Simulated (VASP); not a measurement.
**A VASP study of KTi2 (vdW-DF-cx): structure first, properties next**

Aim: relax KTi2, then compute properties on the relaxed cell. The steps: rough relaxation of the start cell, relaxing cell and atoms (vdW-DF-cx), second relaxation, single point with fields (vdW-DF-cx), bands along the symmetry lines (vdW-DF-cx), total and projected DOS (vdW-DF-cx) and elastic tensor by finite strains (vdW-DF-cx). The cell is invented: other elements were put on sites of a known structure type. It may not be a known or stable phase.

Method: vdW-DF-cx; plane waves and PAW (K_sv, Ti_sv); invented cell, in VASP 6.6.1.

Most raw output is cut from this account.

## (1) The structure

Before any relaxation, the start is as follows. Symmetry: P6/mmm, No. 191, hexagonal system. Conventional cell: a = 4.021 Å, b = 4.021 Å, c = 4.252 Å, α = 90.00°, β = 90.00°, γ = 120.00°. Nearest to K lie 12 Ti at 3.15 Å. Nearest to Ti lie 3 Ti at 2.32 Å and 6 K at 3.15 Å. Farther neighbours are not listed.

As a file:

```cif
data_structure
_symmetry_space_group_name_H-M 'P6/mmm'
_symmetry_Int_Tables_number 191
_cell_length_a 4.0211
_cell_length_b 4.0211
_cell_length_c 4.2519
_cell_angle_alpha 90.000
_cell_angle_beta 90.000
_cell_angle_gamma 120.000
_cell_volume 59.54
loop_
_atom_site_label
_atom_site_type_symbol
_atom_site_symmetry_multiplicity
_atom_site_Wyckoff_symbol
_atom_site_fract_x
_atom_site_fract_y
_atom_site_fract_z
_atom_site_occupancy
K1 K 1 a 0.00000 0.00000 0.00000 1
Ti1 Ti 2 d 0.33333 0.66667 0.50000 1
```

## (2) Rough relaxation of the start cell

The start is only an estimate, so a cheap relaxation brings it near a minimum before any careful run. vdW-DF-cx takes its exchange from the same plasmon model as its correlation. LUSE_VDW switches on a nonlocal correlation term for dispersion.

Input file INCAR:

```
SYSTEM = KTi2
PREC = Normal
ENCUT = 400
EDIFF = 1E-05
NELM = 60
ISMEAR = 0
SIGMA = 0.05
LREAL = .FALSE.
ALGO = Fast
GGA = CX
AGGAC = 0
LUSE_VDW = .TRUE.
LASPH = .TRUE.
NBANDS = 22
LORBIT = 11
LWAVE = .FALSE.
LCHARG = .FALSE.
IBRION = 2
NSW = 40
ISIF = 3
EDIFFG = -0.04
```

Input file POSCAR:

```
KTi2
1.0
    4.0211436300      0.0000000000      0.0000000000
   -2.0105718100      3.4824125300      0.0000000000
    0.0000000000      0.0000000000      4.2518664500
K Ti
1 2
Direct
    0.0000000000      0.0000000000      0.0000000000
    0.3333333300      0.6666666700      0.5000000000
    0.6666666700      0.3333333300      0.5000000000
```

Input file KPOINTS:

```
Automatic mesh
0
Gamma
5 5 4
0 0 0
```

Potentials, in the order of the species: K_sv and Ti_sv (PBE family, release 64).

Run with:

```bash
> mpirun -np 1 vasp_std
```

Run time: 24 min. Hardware: 1 MPI rank of AMD EPYC 7R43, shared host; peak memory 0.24 GiB.

This run has no spin polarisation. Its electron count is odd, so without a moment it is a metal by construction. The k-mesh is coarse for a metal. This relaxation is a rough one on cheap settings, only to bring the start near its minimum. The PAW data sets were made with PBE, which is usual practice but a small mismatch for other functionals. After so large a change of volume the plane waves of the start cell no longer fit, so the final stress carries a basis-set error. The run keeps the 24 symmetry operations of its start, so it cannot find a distortion of lower symmetry.

Relaxation path (22 of 36):

| step | energy less that of the first step (eV) | largest force (eV/Å) | pressure (GPa) | volume (Å³) |
| --- | --- | --- | --- | --- |
| 1 | 0.0000 | 0.0000 | 17.03 | 59.54 |
| 3 | -1.1267 | 0.0000 | 0.31 | 84.36 |
| 4 | -1.1209 | 0.0000 | -1.00 | 86.64 |
| 6 | -1.1456 | 0.0000 | -0.81 | 84.95 |
| 8 | -1.5987 | 0.0000 | -2.03 | 78.95 |
| 9 | -2.4816 | 0.0000 | -0.94 | 67.42 |
| 11 | 37.2379 | 0.0000 | -7.78 | 66.91 |
| 13 | -2.4940 | 0.0000 | -0.14 | 66.59 |
| 14 | -2.5093 | 0.0000 | -0.32 | 66.63 |
| 16 | -2.5169 | 0.0000 | -0.50 | 66.84 |
| 18 | -2.5187 | 0.0000 | -0.67 | 66.90 |
| 19 | -2.5190 | 0.0000 | -0.66 | 66.90 |
| 21 | -2.5192 | 0.0000 | -0.65 | 66.91 |
| 23 | -2.5193 | 0.0000 | -0.66 | 66.91 |
| 24 | -2.5193 | 0.0000 | -0.66 | 66.91 |
| 26 | -2.5193 | 0.0000 | -0.66 | 66.91 |
| 28 | -2.5193 | 0.0000 | -0.66 | 66.91 |
| 29 | -2.5193 | 0.0000 | -0.66 | 66.91 |
| 31 | -2.5247 | 0.0000 | -0.69 | 66.83 |
| 33 | -2.5469 | 0.0000 | -0.51 | 66.43 |
| 34 | -2.5695 | 0.0000 | -0.35 | 65.88 |
| 36 | -2.5790 | 0.0000 | 0.01 | 65.28 |

| cell as run | before | after | change |
| --- | --- | --- | --- |
| a (Å) | 4.021 | 5.271 | +31.1 % |
| b (Å) | 4.021 | 5.271 | +31.1 % |
| c (Å) | 4.252 | 2.713 | -36.2 % |
| volume (Å³/atom) | 19.85 | 21.76 | +9.6 % |

Final coordinates:

```cif
data_structure
_symmetry_space_group_name_H-M 'P 1'
_symmetry_Int_Tables_number 1
_cell_length_a 5.2715
_cell_length_b 5.2715
_cell_length_c 2.7125
_cell_angle_alpha 90.000
_cell_angle_beta 90.000
_cell_angle_gamma 120.000
_cell_volume 65.28
loop_
_atom_site_label
_atom_site_type_symbol
_atom_site_fract_x
_atom_site_fract_y
_atom_site_fract_z
_atom_site_occupancy
K1 K 0.00000 0.00000 0.00000 1
Ti2 Ti 0.33333 0.66667 0.50000 1
Ti3 Ti 0.66667 0.33333 0.50000 1
```

Numbers from this step:

* electrons: 33
* bands: 22
* irreducible k-points: 15
* symmetry operations: 24
* free energy (TOTEN): -5.289 eV
* energy at zero smearing: -5.288 eV
* Fermi energy: 5.223 eV
* pressure: 0.01336 GPa
* metallic: yes
* SCF cycles over all ionic steps: 713

It ends with forces that vanish by symmetry and a pressure of 0.01 GPa.

## (3) Relaxing cell and atoms (vdW-DF-cx)

Properties are meant for the cell that this level of theory prefers, so cell and atoms are relaxed first (ISIF = 3) until forces and stress are small; EDIFFG sets the threshold.

Input file INCAR:

```
SYSTEM = KTi2
PREC = Accurate
ENCUT = 400
EDIFF = 1E-06
NELM = 100
ISMEAR = 0
SIGMA = 0.05
LREAL = .FALSE.
ALGO = Normal
GGA = CX
AGGAC = 0
LUSE_VDW = .TRUE.
LASPH = .TRUE.
NBANDS = 22
LORBIT = 11
LWAVE = .FALSE.
LCHARG = .FALSE.
IBRION = 2
NSW = 60
ISIF = 3
EDIFFG = -0.01
```

Input file POSCAR:

```
KTi2
1.0
    5.2714624626      0.0000000020      0.0000000000
   -2.6357312230      4.5652203951      0.0000000000
    0.0000000000      0.0000000000      2.7125042717
K Ti
1 2
Direct
    0.0000000000      0.0000000000      0.0000000000
    0.3333333300      0.6666666700      0.5000000000
    0.6666666700      0.3333333300      0.5000000000
```

Input file KPOINTS:

```
Automatic mesh
0
Gamma
6 6 10
0 0 0
```

Run with:

```bash
> mpirun -np 1 vasp_std
```

It took 5.8 min on 1 MPI rank; peak memory 0.33 GiB.

Relaxation path:

```
step  energy less that of the first step (eV)  largest force (eV/Å)  pressure (GPa)  volume (Å³)
   1                                   0.0000                0.0000            1.68        65.28
   2                                  -0.0248                0.0000            0.17        67.45
   3                                  -0.0265                0.0000           -0.35        68.27
   4                                  -0.0265                0.0000           -0.31        68.20
   5                                  -0.0276                0.0000            0.01        67.85
```

| conventional cell, symmetrised | before | after | change |
| --- | --- | --- | --- |
| a (Å) | 5.271 | 5.400 | +2.4 % |
| b (Å) | 5.271 | 5.400 | +2.4 % |
| c (Å) | 2.713 | 2.686 | -1.0 % |
| volume (Å³/atom) | 21.76 | 22.62 | +3.9 % |

Final coordinates:

```cif
data_structure
_symmetry_space_group_name_H-M 'P 1'
_symmetry_Int_Tables_number 1
_cell_length_a 5.4005
_cell_length_b 5.4005
_cell_length_c 2.6864
_cell_angle_alpha 90.000
_cell_angle_beta 90.000
_cell_angle_gamma 120.000
_cell_volume 67.85
loop_
_atom_site_label
_atom_site_type_symbol
_atom_site_fract_x
_atom_site_fract_y
_atom_site_fract_z
_atom_site_occupancy
K1 K 0.00000 0.00000 0.00000 1
Ti2 Ti 0.33333 0.66667 0.50000 1
Ti3 Ti 0.66667 0.33333 0.50000 1
```

This step gave:

| Quantity | Value |
| --- | --- |
| irreducible k-points | 42 |
| free energy (TOTEN) | -5.418 eV |
| energy at zero smearing | -5.415 eV |
| Fermi energy | 4.796 eV |
| pressure | 0.008579 GPa |
| SCF cycles over all ionic steps | 50 |

It ends with forces that vanish by symmetry and a pressure of 0.01 GPa.

## (4) Second relaxation

The basis stayed that of the start cell while the cell moved. A rerun from the cell reached resets it; the error of the finite cutoff stays.

INCAR is that of step 3.

Input file POSCAR:

```
KTi2
1.0
    5.4004870866      0.0000000023      0.0000000000
   -2.7002435346      4.6769589962      0.0000000000
    0.0000000000      0.0000000000      2.6863559727
K Ti
1 2
Direct
    0.0000000000      0.0000000000      0.0000000000
    0.3333333300      0.6666666700      0.5000000000
    0.6666666700      0.3333333300      0.5000000000
```

KPOINTS is that of step 3.

Run with:

```bash
> mpirun -np 1 vasp_std
```

Run time: 2.1 min. Hardware: 1 MPI rank; peak memory 0.32 GiB.

Little changed from the start: no atom moved by 0.005 Å and no cell edge by 0.1 %.

Numbers from this step:

```yaml
free_energy_toten: -5.425 eV
energy_at_zero_smearing: -5.422 eV
fermi_energy: 4.798 eV
pressure: 0.01923 GPa
scf_cycles_over_all_ionic_steps: 19
```

It ends with forces that vanish by symmetry and a pressure of 0.02 GPa. The volume moved by only 0.04 %, so the volume is settled.

## (5) Single point with fields (vdW-DF-cx)

A single point on the relaxed cell gives a clean self-consistent state, with density, ELF and potential written out.

Changes to INCAR since step 4:

```diff
@@ -16,6 +16,5 @@
 LWAVE = .FALSE.
-LCHARG = .FALSE.
-IBRION = 2
-NSW = 60
-ISIF = 3
-EDIFFG = -0.01
+LCHARG = .TRUE.
+ISIF = 2
+LELF = .TRUE.
+LVHAR = .TRUE.
```

Input file POSCAR:

```
KTi2
1.0
    5.4007374385      0.0000000023      0.0000000000
   -2.7003687105      4.6771758073      0.0000000000
    0.0000000000      0.0000000000      2.6849450127
K Ti
1 2
Direct
    0.0000000000      0.0000000000      0.0000000000
    0.3333333300      0.6666666700      0.5000000000
    0.6666666700      0.3333333300      0.5000000000
```

KPOINTS is that of step 4.

Run with:

```bash
> mpirun -np 1 vasp_std
```

Run time: 80 s. Hardware: 1 MPI rank; peak memory 0.32 GiB.

Numbers from this step:

* SCF cycles: 13
* pressure: 0.004529 GPa

Valence electrons inside each PAW sphere by angular momentum. Sphere charges, by row:

```csv
atom,s (e),p (e),d (e),tot (e)
K1,2.007,5.551,0.098,7.656
Ti2,2.236,6.043,1.9,10.18
Ti3,2.236,6.043,1.9,10.18
```

Electrostatic potential energy in the ab plane at fractional z = 0.500, with atoms of Ti within 0.2 Å of it. With pseudopotentials it is smooth inside the atoms' cores, unlike the true potential.

Ten even steps from '0' (-61 eV) to '9' (1 eV), each cell a mean:
```
999999999999999
999998889999999
999964358999999
999620038999999
997200159999999
996201489999999
997446899976789
999889998521489
999999994000489
999999972002699
999999962126999
999999975579999
999999999999999
999999999999999
```
Columns run along a (5.4 Å; values clipped at the 3rd and 97th percentile), rows up along b (5.4 Å). Atoms in or near the plane, at fractional coordinates: Ti at (0.33, 0.67), Ti at (0.67, 0.33).

Valence density in the ab plane at fractional z = 0.500, with atoms of Ti within 0.2 Å of it. It is the smooth field of the valence electrons, not physical close to the nuclei.

Ten steps, logarithmic in the rise over the least value, from '_' (0 e/Å³) to '@' (13 e/Å³), each cell a mean:
```
____________......____________
________..::::::..____________
______..--++**==::____________
____..==##@@%%++::____________
__..--##@@@@%%==..____________
....==##%%%%++::....__....____
....--++++==::......------....
......::........::++####++::..
____________....++%%@@%%++::..
____________..--##@@@@##==..__
____________..--##%%##==..____
____________..::====::..______
______________......__________
..__________......____________
```
Columns run along a (5.4 Å), rows up along b (5.4 Å). Atoms in or near the plane, at fractional coordinates: Ti at (0.33, 0.67), Ti at (0.67, 0.33).

ELF in the ab plane at fractional z = 0.500, with atoms of Ti within 0.2 Å of it. It is the smooth field of the valence electrons, not physical close to the nuclei.

Ten even steps from '0' (0.02) to '9' (0.96), each cell a mean:
```
000133323331000
000111111110000
011024431011000
321269841132101
421599721442113
422687313420013
412342133112113
421111431366313
521124413798413
321133116996213
100121025752012
000011012210110
000012211122100
000034444442000
```
Columns run along a (5.4 Å), rows up along b (5.4 Å). Atoms in or near the plane, at fractional coordinates: Ti at (0.33, 0.67), Ti at (0.67, 0.33).

In this run the pressure is 0.00 GPa, small enough to go on.

## (6) Bands along the symmetry lines (vdW-DF-cx)

Levels along the symmetry lines show where the bands peak and cross; KPOINTS_OPT computes them in the converged potential.

Changes to INCAR since step 5:

```diff
@@ -13,8 +13,5 @@
 LASPH = .TRUE.
-NBANDS = 22
+NBANDS = 29
 LORBIT = 11
 LWAVE = .FALSE.
-LCHARG = .TRUE.
-ISIF = 2
-LELF = .TRUE.
-LVHAR = .TRUE.
+LCHARG = .FALSE.
```

POSCAR is that of step 5.

KPOINTS is that of step 5.

Input file KPOINTS_OPT:

```
Line mode
16
Line-mode
Reciprocal
  0.00000000   0.00000000   0.00000000 GAMMA
  0.50000000   0.00000000   0.00000000 M

  0.50000000   0.00000000   0.00000000 M
  0.33333333   0.33333333   0.00000000 K

  0.33333333   0.33333333   0.00000000 K
  0.00000000   0.00000000   0.00000000 GAMMA

  0.00000000   0.00000000   0.00000000 GAMMA
  0.00000000   0.00000000   0.50000000 A

  0.00000000   0.00000000   0.50000000 A
  0.50000000   0.00000000   0.50000000 L

  0.50000000   0.00000000   0.50000000 L
  0.33333333   0.33333333   0.50000000 H

  0.33333333   0.33333333   0.50000000 H
  0.00000000   0.00000000   0.50000000 A

  0.50000000   0.00000000   0.50000000 L
  0.50000000   0.00000000   0.00000000 M

  0.33333333   0.33333333   0.00000000 K
  0.33333333   0.33333333   0.50000000 H
```

Run with:

```bash
> mpirun -np 1 vasp_std
```

The job ended after 3.5 min (1 MPI rank; peak memory 0.32 GiB).

Numbers from this step:

```
bands    : 29
pressure : 0.01042 GPa
```

Electronic bands along the path, in eV, zero at the Fermi level; # counts the bands kept:

| point | #1 | #2 | #3 | #4 | #5 | #6 | #7 | #8 |
| --- | --- | --- | --- | --- | --- | --- | --- | --- |
| Γ | -4.56 | -1.01 | -0.88 | -0.45 | -0.45 | 0.08 | 0.08 | 2.06 |
| 0.53 of the way | -3.97 | -1.71 | -0.83 | -0.57 | -0.45 | -0.25 | 0.49 | 1.66 |
| M | -2.97 | -2.61 | -1.06 | -0.57 | -0.53 | -0.39 | 0.94 | 1.20 |
| 0.47 of the way | -2.91 | -2.59 | -1.10 | -0.56 | -0.54 | -0.36 | 0.93 | 0.98 |
| K | -2.68 | -2.68 | -1.17 | -0.54 | -0.54 | -0.36 | 0.84 | 0.84 |
| 0.53 of the way | -3.96 | -1.71 | -0.83 | -0.60 | -0.47 | -0.14 | 0.41 | 1.63 |
| Γ | -4.56 | -1.01 | -0.88 | -0.45 | -0.45 | 0.08 | 0.08 | 2.06 |
| 0.47 of the way | -3.26 | -0.61 | -0.61 | 0.16 | 0.16 | 0.17 | 0.78 | 1.12 |
| A | -1.16 | -1.16 | -0.43 | 0.34 | 0.34 | 0.44 | 0.44 | 0.54 |
| 0.53 of the way | -1.13 | -1.10 | -0.61 | -0.31 | 0.43 | 0.50 | 0.64 | 1.36 |
| L | -1.22 | -1.11 | -0.46 | -0.24 | 0.38 | 0.47 | 0.55 | 1.97 |
| 0.47 of the way | -1.38 | -0.88 | -0.36 | -0.32 | 0.31 | 0.61 | 0.66 | 1.27 |
| H | -1.47 | -0.59 | -0.59 | 0.12 | 0.12 | 0.39 | 0.77 | 1.29 |
| 0.47 of the way | -1.26 | -0.94 | -0.58 | -0.39 | 0.55 | 0.56 | 0.60 | 1.16 |
| A | -1.16 | -1.16 | -0.43 | 0.34 | 0.34 | 0.44 | 0.44 | 0.54 |
| jump to L | -1.22 | -1.11 | -0.46 | -0.24 | 0.38 | 0.47 | 0.55 | 1.97 |
| 0.47 of the way | -1.69 | -1.52 | -0.52 | -0.33 | 0.31 | 0.54 | 1.03 | 1.06 |
| M | -2.97 | -2.61 | -1.06 | -0.57 | -0.53 | -0.39 | 0.94 | 1.20 |
| jump to K | -2.68 | -2.68 | -1.17 | -0.54 | -0.54 | -0.36 | 0.84 | 0.84 |
| 0.47 of the way | -1.63 | -1.63 | -0.95 | -0.30 | 0.42 | 0.42 | 0.80 | 0.80 |
| H | -1.47 | -0.59 | -0.59 | 0.12 | 0.12 | 0.39 | 0.77 | 1.29 |

Of the projections kept (K, Ti), the largest for each band there; the rest of the weight can lie on other orbitals:

```csv
point,#1,#2,#3,#4,#5,#6,#7,#8
Γ,Ti 0.87,Ti 1.00,Ti 0.99,Ti 0.95,Ti 0.95,Ti 0.92,Ti 0.92,Ti 0.85
M,Ti 0.86,Ti 0.90,Ti 0.88,Ti 0.99,Ti 0.99,Ti 1.00,Ti 0.93,Ti 0.73
K,Ti 0.90,Ti 0.90,Ti 0.84,Ti 0.99,Ti 0.99,Ti 0.97,Ti 0.91,Ti 0.91
Γ,Ti 0.87,Ti 1.00,Ti 0.99,Ti 0.95,Ti 0.95,Ti 0.92,Ti 0.92,Ti 0.84
A,Ti 0.98,Ti 0.98,Ti 0.94,Ti 0.85,Ti 0.85,Ti 0.99,Ti 0.99,Ti 0.78
L,Ti 0.97,Ti 0.98,Ti 0.85,Ti 0.98,Ti 1.00,Ti 0.95,Ti 0.99,Ti 0.94
```

There is no gap at this level.

Of the bands kept, 3 cross the Fermi level on this path.

## (7) Total and projected DOS (vdW-DF-cx)

A density of states needs more k-points than a total energy; ISMEAR = -5 takes tetrahedra, and LORBIT projects the states on the PAW spheres. The mesh is finer than in the run before.

Changes to INCAR since step 6:

```diff
@@ -5,3 +5,3 @@
 NELM = 100
-ISMEAR = 0
+ISMEAR = -5
 SIGMA = 0.05
@@ -17 +17,2 @@
 LCHARG = .FALSE.
+NEDOS = 2001
```

POSCAR is that of step 6.

Input file KPOINTS:

```
Automatic mesh
0
Gamma
9 9 15
0 0 0
```

Run with:

```bash
> mpirun -np 1 vasp_std
```

It took 2.8 min on 1 MPI rank; peak memory 0.39 GiB.

With tetrahedra the forces and stress of a metal are not exact derivatives of the energy.

Numbers from this step:

| Item | Value |
| --- | --- |
| SCF cycles | 14 |
| irreducible k-points | 96 |
| free energy (TOTEN) | -5.422 eV |
| Fermi energy | 4.779 eV |
| pressure | 0.02291 GPa |
| DOS at the Fermi level | 4.388 states/eV/cell |

The density of states has structure finer than the step of the table below, so its rows give means over 0.25 eV, whole bins alone (the curve runs from -12.0 to 2.55 eV). Peaks (eV: height): total -0.805: 7.82, -0.332: 9.44, -0.076: 7.10, 0.397: 7.57, 0.580: 12.2, 1.090: 7.58, 2.475: 9.93; Ti d -0.404: 4.35, -0.332: 5.37, 0.397: 5.02, 0.580: 8.35, 1.090: 5.21, 2.038: 4.79, 2.475: 8.33; K d -0.660: 0.0937, -0.149: 0.102, -0.076: 0.116, 0.361: 0.132, 0.580: 0.126, 1.090: 0.194, 1.272: 0.201.

States under -12.0 eV and over 2.5 eV are left out. The density of states by energy, zero at the Fermi level; means over each step; values in states/eV/cell:

```
energy (eV)   total     Ti d      K d
      -4.75       0        0        0
      -4.50  0.0356   1.2e-4   6.1e-5
      -4.25   0.165   5.6e-4   3.3e-4
      -4.00   0.253  0.00165   5.0e-4
      -3.75   0.331  0.00344   7.9e-4
      -3.50   0.416  0.00648  0.00122
      -3.25   0.520   0.0127  0.00172
      -3.00   0.707   0.0261  0.00261
      -2.75   0.673   0.0290  0.00332
      -2.50   0.779   0.0528  0.00656
      -2.25    1.01   0.0950   0.0114
      -2.00    1.07    0.126   0.0139
      -1.75    1.17    0.178   0.0168
      -1.50    1.47    0.347   0.0212
      -1.25    2.94     1.15   0.0359
      -1.00    4.30     1.96   0.0452
      -0.75    5.78     2.70   0.0735
      -0.50    5.48     3.20   0.0554
      -0.25    6.12     3.61   0.0502
       0.00    4.74     2.92   0.0675
       0.25    4.23     2.72   0.0684
       0.50    7.81     5.24    0.101
       0.75    4.93     3.31   0.0481
       1.00    4.66     3.23   0.0941
       1.25    5.17     3.29    0.173
       1.50    4.46     3.03    0.109
       1.75    5.17     3.70   0.0861
       2.00    5.41     4.13   0.0640
       2.25    3.70     2.87   0.0431
```

The finer mesh and the other smearing move the Fermi level by -0.02 eV from the 6×6×10 run, a small shift, which tests the Fermi level alone. Of the states within 0.3 eV of the Fermi level, the largest shares in the PAW spheres are Ti d 61 %. The rest lies in smaller channels or between the spheres.

## (8) Elastic tensor by finite strains (vdW-DF-cx)

IBRION = 6 with ISIF = 3 strains the cell both ways at fixed fractional positions, and adds the ions' share afterwards from the force constants. Stress converges slowly with the basis, so the cutoff is raised.

Input file INCAR:

```
SYSTEM = KTi2
PREC = Accurate
ENCUT = 500
EDIFF = 1E-07
NELM = 100
ISMEAR = 0
SIGMA = 0.05
LREAL = .FALSE.
ALGO = Normal
GGA = CX
AGGAC = 0
LUSE_VDW = .TRUE.
LASPH = .TRUE.
NBANDS = 22
LORBIT = 11
LWAVE = .FALSE.
LCHARG = .FALSE.
IBRION = 6
NFREE = 2
POTIM = 0.015
ISIF = 3
NSW = 1
```

POSCAR is that of step 7.

Input file KPOINTS:

```
Automatic mesh
0
Gamma
6 6 10
0 0 0
```

Run with:

```bash
> mpirun -np 1 vasp_std
```

It took 44 min on 1 MPI rank; peak memory 0.45 GiB.

The run was stopped at its time limit, by a STOPCAR file.

More ranks or a longer limit would be the way on.

## (9) Results

| Quantity | Value |
| --- | --- |
| relaxed volume | 22.61 Å³/atom |
| relaxed conventional cell a, b, c | 5.401, 5.401, 2.685 Å; angles 90.0, 90.0, 120.0° |
| space group after relaxing, within 0.02 Å | P6/mmm (No. 191) |
| band gap | none, a metal |
| DOS at the Fermi level | 4.39 states/eV/cell |

What this shows: With vdW-DF-cx, KTi2 relaxes to 22.61 Å³/atom in space group P6/mmm (held by the symmetry of the run) and comes out as a metal. Not obtained: elastic tensor by finite strains (vdW-DF-cx), because the run hit its time limit. Bands along the symmetry lines (vdW-DF-cx): Of the bands kept, 3 cross the Fermi level on this path. The k-sampling is coarse for a metal, so the Fermi level, pressures and the shape of the cell carry errors. With an odd electron count and no spin the cell is a metal by construction. No search among competing phases was made. All values are for a static lattice at zero temperature.

[Lines on the potential files, build, host, timing and source positions are cut from VASP's logs without a mark.]

[Logs are printed without paths, hosts, clocks, repeated set-up lines and the standing remarks that a program may print on its own settings, such as how far it seeks lower states.]

[Hosts, paths, dates, database ids (printed as entryN), source tags and the programs' standing remarks are cut or masked in the printed files.]

[A measured line is paired with the nearest computed mode of its activity, which favours agreement.]

[In band tables of VASP the shares of atoms and orbitals are scaled to a sum of 1 inside the atoms' spheres.]
